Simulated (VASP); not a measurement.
# MnAl12 (Im-3) in VASP: further runs, part 2 of 2

VASP 6.6.1.

## Step 3: Single point, PBEsol (14.31 Å³/atom)

This run uses another cell than the first one, of 14.31 Å³/atom.

File INCAR:

```
  ALGO = Fast
  EDIFF = 1E-7
  ENCUT = 520
  GGA = PS
  ISIF = 2
  ISMEAR = 0
  LASPH = True
  LCHARG = False
  LREAL = False
  LWAVE = False
  NBANDS = 36
  NELM = 80
  PREC = Accurate
  SIGMA = 0.1
```

File KPOINTS:

```
k-points
0
Gamma
  8 8 8
```

File POSCAR:

```
MnAl12
1.0
   -3.5961354883      3.5961354883      3.5961354883
    3.5961354883     -3.5961354883      3.5961354883
    3.5961354883      3.5961354883     -3.5961354883
Mn Al
1 12
Direct
    0.0000000000      0.0000000000      0.0000000000
    0.3070510111      0.1232692704      0.8162182593
    0.6929489889      0.8767307296      0.1837817407
    0.6929489889      0.5091672483      0.8162182593
    0.3070510111      0.4908327517      0.1837817407
    0.1232692704      0.8162182593      0.3070510111
    0.8767307296      0.1837817407      0.6929489889
    0.5091672483      0.8162182593      0.6929489889
    0.4908327517      0.1837817407      0.3070510111
    0.8162182593      0.3070510111      0.1232692704
    0.1837817407      0.6929489889      0.8767307296
    0.8162182593      0.6929489889      0.5091672483
    0.1837817407      0.3070510111      0.4908327517
```

Potentials or basis: VASP PAW PBE potentials, release 64 (Mn_pv, Al).

Command:

```sh
cat potpaw_PBE.64/Mn_pv/POTCAR potpaw_PBE.64/Al/POTCAR > POTCAR
mpirun -np 1 vasp_std > vasp.out
```

Wall time 3.5 min (1 thread of Intel Xeon 6975P-C (Granite Rapids), shared host); peak memory 0.42 GiB.

The run converged. Its results:

* Free energy: -59.4311 eV
* Pressure: 11.3 GPa
* Largest force: 0.011 eV/Å
* Band gap on the k mesh: zero (an odd number of electrons rules out a gap without spin polarisation)

Forces in eV/Å, atoms in the order of the input:
```
Mn   0.000  0.000  0.000
Al   0.009  0.000  0.005
Al  -0.009  0.000 -0.005
Al   0.009  0.000 -0.005
Al  -0.009  0.000  0.005
Al   0.000  0.005  0.009
Al   0.000 -0.005 -0.009
Al   0.000 -0.005  0.009
Al   0.000  0.005 -0.009
Al   0.005  0.009  0.000
Al  -0.005 -0.009  0.000
Al  -0.005  0.009  0.000
Al   0.005 -0.009  0.000
```

Levels at points of the mesh, in eV from the Fermi level:
| k point | band 22 | band 23 | band 24 | band 25 | band 26 | band 27 | band 28 | band 29 |
| --- | --- | --- | --- | --- | --- | --- | --- | --- |
| (0.00, 0.00, 0.00) | -0.95 | -0.95 | -0.95 | -0.02 | 1.41 | 1.41 | 3.32 | 3.32 |
| (0.50, 0.00, 0.00) | -1.46 | -0.67 | -0.48 | -0.36 | 0.44 | 0.44 | 0.70 | 1.30 |
| (0.50, 0.50, 0.50) | -1.03 | 1.54 | 1.54 | 1.54 | 1.62 | 1.62 | 1.62 | 1.64 |

Caveat: the cell stands under pressure; the PAW data sets were made with another functional, which shifts forces and pressure a little; the run has no spin polarisation. Spin polarisation is off, so any magnetic state and its effect on volume and gap are missing.

## Step 4: Single point, PBEsol (14.78 Å³/atom)

This run uses another cell than the first one, of 14.78 Å³/atom.

File INCAR:

```
SYSTEM = MnAl12
PREC = Accurate
ENCUT = 520
EDIFF = 1E-7
ISMEAR = 0
SIGMA = 0.1
LREAL = .False.
LASPH = .True.
NELM = 100
ALGO = Fast
ISIF = 2
LWAVE = .False.
LCHARG = .True.
GGA = PS
LELF = .True.
LVHAR = .True.
NBANDS = 36
```

File KPOINTS:

```
regular mesh
0
Gamma
  8 8 8
  0 0 0
```

File POSCAR:

```
MnAl12
1.0
   -3.6352269801      3.6352269801      3.6352269801
    3.6352269801     -3.6352269801      3.6352269801
    3.6352269801      3.6352269801     -3.6352269801
Mn Al
1 12
Direct
    0.0000000000      0.0000000000      0.0000000000
    0.3063511143      0.1221284573      0.8157773430
    0.6936488857      0.8778715427      0.1842226570
    0.6936488857      0.5094262287      0.8157773430
    0.3063511143      0.4905737713      0.1842226570
    0.1221284573      0.8157773430      0.3063511143
    0.8778715427      0.1842226570      0.6936488857
    0.5094262287      0.8157773430      0.6936488857
    0.4905737713      0.1842226570      0.3063511143
    0.8157773430      0.3063511143      0.1221284573
    0.1842226570      0.6936488857      0.8778715427
    0.8157773430      0.6936488857      0.5094262287
    0.1842226570      0.3063511143      0.4905737713
```

Command:

```sh
cat potpaw_PBE.64/Mn_pv/POTCAR potpaw_PBE.64/Al/POTCAR > POTCAR
mpirun -np 1 vasp_std > vasp.out
```

Run time: 3.9 min. Hardware: 1 thread of Intel Xeon 6975P-C (Granite Rapids), shared host; peak memory 0.43 GiB.

It converged, with:

* Free energy: -59.7776 eV
* Pressure: 7.0 GPa
* Largest force: 0.009 eV/Å
* Band gap on the k mesh: zero (an odd number of electrons rules out a gap without spin polarisation)

Forces in eV/Å, atoms in the order of the input:
```
Mn   0.000  0.000  0.000
Al   0.009  0.000  0.004
Al  -0.009  0.000 -0.004
Al   0.009  0.000 -0.004
Al  -0.009  0.000  0.004
Al   0.000  0.004  0.009
Al   0.000 -0.004 -0.009
Al   0.000 -0.004  0.009
Al   0.000  0.004 -0.009
Al   0.004  0.009  0.000
Al  -0.004 -0.009  0.000
Al  -0.004  0.009  0.000
Al   0.004 -0.009  0.000
```

Levels at points of the mesh, in eV from the Fermi level:
| k point | band 21 | band 22 | band 23 | band 24 | band 25 | band 26 | band 27 | band 28 |
| --- | --- | --- | --- | --- | --- | --- | --- | --- |
| (0.00, 0.00, 0.00) | -0.99 | -0.92 | -0.92 | -0.92 | 0.05 | 1.35 | 1.35 | 3.24 |
| (0.50, 0.00, 0.00) | -1.52 | -1.43 | -0.65 | -0.45 | -0.35 | 0.40 | 0.42 | 0.71 |
| (0.50, 0.50, 0.50) | -1.01 | -1.01 | 1.53 | 1.53 | 1.53 | 1.54 | 1.54 | 1.54 |

Caveat: the cell stands under pressure; the PAW data sets were made with another functional, which shifts forces and pressure a little; the run has no spin polarisation.

## Step 5: Single point, PBEsol (15.25 Å³/atom)

This run uses another cell than the first one, of 15.25 Å³/atom.

File INCAR:

```
SYSTEM = MnAl12
PREC     = Accurate       ! precision mode
ENCUT    = 520            ! plane-wave cutoff, eV
EDIFF    = 1E-6           ! SCF threshold, eV
ISMEAR   = 0              ! smearing method
SIGMA    = 0.1            ! smearing width, eV
LREAL    = .False.        ! projectors in reciprocal space
LASPH    = .True.         ! aspherical terms in the spheres
NELM     = 80             ! most SCF steps
ALGO     = Fast           ! electronic algorithm
ISIF     = 2              ! what is computed and relaxed
LWAVE    = .False.        ! write WAVECAR
LCHARG   = .False.        ! write CHGCAR
GGA      = PS             ! functional
NBANDS   = 36             ! bands
```

KPOINTS is that of step 4.

File POSCAR:

```
MnAl12
1.0
   -3.6734953395      3.6734953395      3.6734953395
    3.6734953395     -3.6734953395      3.6734953395
    3.6734953395      3.6734953395     -3.6734953395
Mn Al
1 12
Direct
    0.0000000000      0.0000000000      0.0000000000
    0.3056081736      0.1208998231      0.8152916496
    0.6943918264      0.8791001769      0.1847083504
    0.6943918264      0.5096834760      0.8152916496
    0.3056081736      0.4903165240      0.1847083504
    0.1208998231      0.8152916496      0.3056081736
    0.8791001769      0.1847083504      0.6943918264
    0.5096834760      0.8152916496      0.6943918264
    0.4903165240      0.1847083504      0.3056081736
    0.8152916496      0.3056081736      0.1208998231
    0.1847083504      0.6943918264      0.8791001769
    0.8152916496      0.6943918264      0.5096834760
    0.1847083504      0.3056081736      0.4903165240
```

Command:

```sh
cat potpaw_PBE.64/Mn_pv/POTCAR potpaw_PBE.64/Al/POTCAR > POTCAR
mpirun -np 1 vasp_std > vasp.out
```

It took 3.2 min on 1 thread of Intel Xeon 6975P-C (Granite Rapids), shared host; peak memory 0.44 GiB.

The run converged. Its results:

```yaml
Free_energy: -59.9708 eV
Pressure: 3.3 GPa
Largest_force: 0.008 eV/Å
Band_gap_on_the_k_mesh: zero (an odd number of electrons rules out a gap without spin polarisation)
```

Forces in eV/Å, atoms in the order of the input:
```
Mn   0.000  0.000  0.000
Al   0.008  0.000  0.001
Al  -0.008  0.000 -0.001
Al   0.008  0.000 -0.001
Al  -0.008  0.000  0.001
Al   0.000  0.001  0.008
Al   0.000 -0.001 -0.008
Al   0.000 -0.001  0.008
Al   0.000  0.001 -0.008
Al   0.001  0.008  0.000
Al  -0.001 -0.008  0.000
Al  -0.001  0.008  0.000
Al   0.001 -0.008  0.000
```

Levels at points of the mesh, in eV from the Fermi level:
```tsv
k point	band 22	band 23	band 24	band 25	band 26	band 27
(0.00, 0.00, 0.00)	-0.90	-0.90	-0.90	0.12	1.30	1.30
(0.50, 0.00, 0.00)	-1.39	-0.63	-0.41	-0.35	0.36	0.40
(0.50, 0.50, 0.50)	-0.99	1.47	1.47	1.47	1.52	1.52
```

Caveat: the cell stands under pressure; the PAW data sets were made with another functional, which shifts forces and pressure a little; the run has no spin polarisation. Spin polarisation is off, so any magnetic state and its effect on volume and gap are missing.

## Step 6: The runs side by side

```tsv
cell	further INCAR settings	gap on the mesh (eV)	pressure (GPa)	largest force (eV/Å)
a = 6.159 Å, angles 109.5°, 13 atoms, atomic positions A	ALGO = Fast; EDIFF = 1e-06; NBANDS = 36	none	16.4	0.01
a = 6.229 Å, angles 109.5°, 13 atoms, atomic positions B	ALGO = Fast; EDIFF = 1e-07; NBANDS = 36	none	11.3	0.01
a = 6.296 Å, angles 109.5°, 13 atoms, atomic positions C	ALGO = Fast; EDIFF = 1e-07; NBANDS = 36	none	7.0	0.01
a = 6.363 Å, angles 109.5°, 13 atoms, atomic positions D	ALGO = Fast; EDIFF = 1e-06; NBANDS = 36	none	3.3	0.01
```

Alike in all rows: task single point; level PBEsol; potentials or basis VASP PAW PBE potentials, release 64 (Mn_pv, Al); no spin polarisation; k mesh 8 × 8 × 8; cutoff (eV) 520; smearing gaussian 0.1 eV.

Caveats: the cell stands under pressure; the PAW data sets were made with another functional, which shifts forces and pressure a little; the run has no spin polarisation.

Absolute energies hang on the potentials; compare differences alone.
